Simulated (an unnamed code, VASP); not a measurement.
## HfSi17N24 (a cell with a defect): VASP beside the unnamed code

```
CELL_PARAMETERS angstrom
7.60440 0.00000 0.00000
-3.80220 6.58560 0.00000
0.00000 0.00000 8.71890
ATOMIC_POSITIONS crystal
Hf 0.74101 0.15758 0.08333
Si 0.76989 0.17147 0.42464
Si 0.76989 0.17147 0.74203
Si 0.58743 0.75757 0.25772
Si 0.59571 0.76250 0.58333
Si 0.58743 0.75757 0.90895
Si 0.83010 0.61598 0.08333
Si 0.83030 0.59160 0.41650
Si 0.83030 0.59160 0.75017
Si 0.23825 0.82993 0.25131
Si 0.23556 0.82716 0.58333
Si 0.23825 0.82993 0.91535
Si 0.40026 0.24097 0.08333
Si 0.40889 0.23335 0.41765
Si 0.40889 0.23335 0.74902
Si 0.17257 0.40594 0.25193
Si 0.17686 0.40814 0.58333
Si 0.17257 0.40594 0.91474
N 0.04195 0.33515 0.08333
N 0.03019 0.33327 0.41847
N 0.03019 0.33327 0.74819
N 0.68421 0.00920 0.27848
N 0.70826 0.02433 0.58333
N 0.68421 0.00920 0.88819
N 0.67887 0.72676 0.08333
N 0.66315 0.68229 0.41903
N 0.66315 0.68229 0.74763
N 0.97510 0.68176 0.24928
N 0.97374 0.67014 0.58333
N 0.97510 0.68176 0.91739
N 0.32285 0.97951 0.08333
N 0.30240 0.97191 0.41801
N 0.30240 0.97191 0.74866
N 0.32301 0.29564 0.25353
N 0.33046 0.29946 0.58333
N 0.32301 0.29564 0.91314
N 0.65659 0.36633 0.08333
N 0.66999 0.33105 0.41646
N 0.66999 0.33105 0.75021
N 0.33014 0.66398 0.25189
N 0.33672 0.66806 0.58333
N 0.33014 0.66398 0.91478
```

Alike in both runs: functional PBE; k mesh 3 × 3 × 2; occupations fermi-dirac, width 0.01 eV; no spin polarisation.

The unnamed code relaxed the structure, and its values are those at the end. VASP's run is a single point on that final structure, the one shown.

|  | VASP | unnamed code |
| --- | --- | --- |
| version | VASP 6.6.1 | unnamed code |
| potentials or method | VASP PAW PBE potentials, release 64 (Hf_pv, Si, N) | plane-wave PAW, scalar-relativistic |
| plane-wave cutoff (eV) | 520 | 420 |
| valence electrons in the cell | 198 | 214 |

```csv
,VASP,unnamed code,unnamed code less VASP
gap on the k mesh at the Fermi level (eV),3.85,3.85,+0.001
pressure (GPa),12.0,12.4,+0.35
rms of the force components (eV/Å),0.011,0.007,-0.0035
```

The functional is the same, so the differences come from potentials, cutoffs and numerics. The two sets of potentials don't hold the same shells in valence. The unnamed code warned: «gradients_without_spin_orbit».

Caveats: spin-orbit coupling is left out, which moves the levels of the heavy elements.

How long it took:

|  | VASP | unnamed code |
| --- | --- | --- |
| wall time | not given | 15 min |
| run on | 1 core | 1 thread |
| processor | AMD EPYC 9R45 (Zen 5) | Arm Neoverse N1 |
| launch command | `mpirun -np 1 vasp_std > vasp.out` | `dft run input.yaml --threads 1 --pin off --max-ram 3072MiB --backend cpu --events-out ev --progress --plain --runs-dir out` |

Each run was timed once on a shared host, so it is rough. The unnamed code's time covers its whole relaxation, of 6 steps. The unnamed code was a development build. These times show the scale of the cost.
